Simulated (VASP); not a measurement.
# LiMg (Pm-3m) in VASP: a series of runs, part 2 of 2

VASP 6.6.1. Earlier steps stand in the parts before.

### Step 6. Single point, PBEsol

This run uses another cell than the first one, of 19.92 Å³/atom.

The input, INCAR:

```
SYSTEM = LiMg
  ALGO = Normal
  EDIFF = 1E-7
  ENCUT = 520
  GGA = PS
  ISIF = 2
  ISMEAR = -1
  LASPH = .True.
  LCHARG = .False.
  LREAL = .False.
  LWAVE = .False.
  NBANDS = 10
  NELM = 80
  PREC = Accurate
  SIGMA = 0.05
```

The input, KPOINTS:

```
k-points
0
Gamma
  11 11 11
  0 0 0
```

The input, POSCAR:

```
LiMg
1.0
    3.4153260000      0.0000000000      0.0000000000
    0.0000000000      3.4153260000      0.0000000000
    0.0000000000      0.0000000000      3.4153260000
Li Mg
1 1
Direct
    0.0000000000      0.0000000000      0.0000000000
    0.5000000000      0.5000000000      0.5000000000
```

Potentials or basis: VASP PAW PBE potentials, release 64 (Li_sv, Mg).

Command:

```sh
> cat potpaw_PBE.64/Li_sv/POTCAR potpaw_PBE.64/Mg/POTCAR > POTCAR
> mpirun -np 1 vasp_std > vasp.out
```

OUTCAR:

```text
SYSTEM = LiMg
   EDIFF = 1E-7
   ENCUT = 520
   GGA = PS
   ISIF = 2
   ISMEAR = -1
   LASPH = .True.
   LREAL = .False.
   NELM = 80
   PREC = Accurate

 ion  position               nearest neighbor table
   1  0.000  0.000  0.000-   2 2.96   2 2.96   2 2.96   2 2.96   2 2.96   2 2.96   2 2.96   2 2.96

   2  0.500  0.500  0.500-   1 2.96   1 2.96   1 2.96   1 2.96   1 2.96   1 2.96   1 2.96   1 2.96

  LATTYP: Found a simple cubic cell.
 ALAT       =     3.4153260000

  Lattice vectors:

 A1 = (   3.4153260000,   0.0000000000,   0.0000000000)
 A2 = (   0.0000000000,   3.4153260000,   0.0000000000)
 A3 = (   0.0000000000,   0.0000000000,   3.4153260000)

Analysis of symmetry for initial positions (statically):
=====================================================================
 Subroutine PRICEL returns:
 Original cell was already a primitive cell.

 Routine SETGRP: Setting up the symmetry group for a
 simple cubic supercell.

 Subroutine GETGRP returns: Found 48 space group operations
 (whereof 48 operations were pure point group operations)
 out of a pool of 48 trial point group operations.

[... 171 lines left out ...]
      1     -43.6360      2.00000
      2      -3.7583      2.00000
      3       6.9385      0.00000
      4       6.9385      0.00000
      5       6.9385      0.00000
      6       7.7384      0.00000
      7       7.7384      0.00000
      8      13.5377      0.00000
      9      17.8535      0.00000
     10      17.8540      0.00000
[... 287 lines left out ...]
 k-point    24 :       0.2727    0.0909    0.0909
  band No.  band energies     occupation
      1     -43.6347      2.00000
      2      -2.7423      2.00000
      3       2.5006      0.00000
      4       6.1867      0.00000
      5       7.3545      0.00000
      6      10.4268      0.00000
      7      12.0339      0.00000
      8      12.0971      0.00000
      9      12.8682      0.00000
     10      15.3765      0.00000

 [... further k-points ...]

------------------------ aborting loop because EDIFF is reached ----------------------------------------

  FORCE on cell =-STRESS in cart. coord.  units (eV):
  Direction    XX          YY          ZZ          XY          YZ          ZX
  --------------------------------------------------------------------------------------
  -------------------------------------------------------------------------------------
  Total       -0.0181747     -0.0181747     -0.0181747      0.0000000      0.0000000     -0.0000000
  in kB       -0.7309386     -0.7309386     -0.7309386      0.0000000      0.0000000     -0.0000000
  external PRESSURE =      -0.7309386 kB  Pullay stress =       0.0000000 kB

 VOLUME and BASIS-vectors are now :
 -----------------------------------------------------------------------------
  energy-cutoff  :      520.00
  volume of cell :       39.84
      direct lattice vectors                 reciprocal lattice vectors
     3.415326000  0.000000000  0.000000000     0.292797818  0.000000000  0.000000000
     0.000000000  3.415326000  0.000000000     0.000000000  0.292797818  0.000000000
     0.000000000  0.000000000  3.415326000     0.000000000  0.000000000  0.292797818

 POSITION                                       TOTAL-FORCE (eV/Angst)
 -----------------------------------------------------------------------------------
      0.00000      0.00000      0.00000         0.000000      0.000000      0.000000
      1.70766      1.70766      1.70766         0.000000      0.000000      0.000000
 -----------------------------------------------------------------------------------
    total drift:                               -0.000000     -0.000000     -0.000000

  FREE ENERGIE OF THE ION-ELECTRON SYSTEM (eV)
  ---------------------------------------------------
  free  energy   TOTEN  =        -3.8181291649 eV

  energy  without entropy=       -3.8110064233  energy(sigma->0) =       -3.81456779
```

OSZICAR:

```text
N       E                     dE             d eps       ncg     rms          rms(c)
DAV:   1     0.211752008053E+01    0.21175E+01   -0.13686E+03  1120   0.383E+02
DAV:   2    -0.362749253123E+01   -0.57450E+01   -0.55126E+01  1402   0.600E+01
DAV:   3    -0.386687302052E+01   -0.23938E+00   -0.23436E+00  1560   0.844E+00
DAV:   4    -0.387340850709E+01   -0.65355E-02   -0.65301E-02  1442   0.139E+00
DAV:   5    -0.387358964167E+01   -0.18113E-03   -0.18113E-03  1540   0.191E-01    0.927E-01
DAV:   6    -0.384062234789E+01    0.32967E-01   -0.93784E-03  1350   0.300E-01    0.579E-01
DAV:   7    -0.381807244283E+01    0.22550E-01   -0.28317E-02  1358   0.508E-01    0.385E-02
DAV:   8    -0.381812985864E+01   -0.57416E-04   -0.80240E-04  1282   0.143E-01    0.122E-02
DAV:   9    -0.381813006780E+01   -0.20916E-06   -0.91962E-06  1662   0.178E-02    0.403E-03
DAV:  10    -0.381812926000E+01    0.80780E-06   -0.59448E-07  1576   0.453E-03    0.768E-04
DAV:  11    -0.381812916495E+01    0.95054E-07   -0.58911E-08  1008   0.168E-03
   1 F= -.38181292E+01 E0= -.38145678E+01  d E =-.712274E-02
```

Run time: 17 s. Hardware: 1 thread of Intel Xeon 8259CL, shared host; peak memory 0.17 GiB.

What came out:

```
Free energy            : -3.8181 eV
Band gap on the k mesh : zero (an odd number of electrons rules out a gap without spin polarisation)
```

Levels at points of the mesh, in eV from the Fermi level:
```
           k point  band 1  band 2  band 3  band 4  band 5
(0.00, 0.00, 0.00)  -45.41   -5.53    5.16    5.16    5.16
```

Caveat: the cutoff is under 1.25 times the usual one of these potentials, so pressure, stress and relaxed cells hold a basis-set (Pulay) error; the PAW data sets were made with another functional, which shifts forces and pressure a little.

### Step 7. Summary

```tsv
cell	gap on the mesh (eV)
a = 2.516 Å, 2 atoms	none
a = 2.881 Å, 2 atoms	none
a = 3.032 Å, 2 atoms	none
a = 3.415 Å, 2 atoms	none
```

Alike in all rows: task single point; level PBEsol; potentials or basis VASP PAW PBE potentials, release 64 (Li_sv, Mg); no spin polarisation; k mesh 11 × 11 × 11; cutoff (eV) 520; smearing fermi-dirac 0.05 eV.

Caveats: the cutoff is under 1.25 times the usual one of these potentials, so pressure, stress and relaxed cells hold a basis-set (Pulay) error; the PAW data sets were made with another functional, which shifts forces and pressure a little.

Total energies depend on the potentials used, so only differences within one code and one set of settings carry meaning.
